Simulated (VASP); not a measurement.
TiNbS4: single point with PBE

The system is TiNbS4, a slab with vacuum.

```
CELL_PARAMETERS angstrom
3.40186 0.00000 0.00000
0.00000 5.91130 0.00000
0.00000 0.00000 24.03294
ATOMIC_POSITIONS crystal
S 0.50000 0.82807 0.31207
S 0.00000 0.33840 0.31370
S 0.00000 0.66240 0.43461
S 0.50000 0.17274 0.43624
S 0.00000 0.32847 0.56376
S 0.50000 0.83880 0.56539
S 0.50000 0.16280 0.68630
S 0.00000 0.67314 0.68793
Ti 0.50000 0.50040 0.37415
Ti 0.00000 0.00080 0.62585
Nb 0.00000 0.00040 0.37415
Nb 0.50000 0.50080 0.62585
```

The cell isn't the ideal one: the (1 0 0) slab of TiNbS4, cut from the database cell, not relaxed.

| Item | Value |
| --- | --- |
| Program | VASP 6.6.1 |
| Task | single point |
| Functional | PBE |
| Potentials or basis | VASP PAW PBE potentials, release 64 (S, Ti_sv, Nb_sv) |
| Cutoff | 520 eV |
| k mesh | 8 × 5 × 1 |
| Occupations | fermi-dirac, width 0.05 eV |
| Spin | no spin polarisation |

```yaml
Largest_force: 0.131 eV/Å
Band_gap_on_the_k_mesh: none (metal or under the smearing width)
```

Forces in eV/Å, atoms in the order of the input:
```
S    0.000  0.097 -0.045
S    0.000 -0.069 -0.112
S    0.000  0.087  0.047
S    0.000 -0.102 -0.032
S    0.000  0.102  0.032
S    0.000 -0.087 -0.047
S    0.000  0.069  0.112
S    0.000 -0.097  0.045
Ti   0.000 -0.006  0.017
Ti   0.000  0.006 -0.017
Nb   0.000 -0.005  0.027
Nb   0.000  0.005 -0.027
```

Levels at points of the mesh, in eV from the Fermi level:
| k point | band 45 | band 46 | band 47 | band 48 | band 49 | band 50 | band 51 | band 52 | band 53 | band 54 |
| --- | --- | --- | --- | --- | --- | --- | --- | --- | --- | --- |
| (0.00, 0.00, 0.00) | -0.68 | -0.53 | -0.43 | -0.42 | -0.38 | -0.36 | 0.14 | 0.14 | 0.18 | 0.18 |
| (0.50, 0.00, 0.00) | -2.43 | -2.43 | -2.12 | -2.12 | 0.70 | 0.70 | 0.83 | 0.83 | 1.09 | 1.09 |

Wall time 12 min on 1 thread of AMD EPYC 9R45 (Zen 5), on a shared host, peak memory 0.72 GiB.
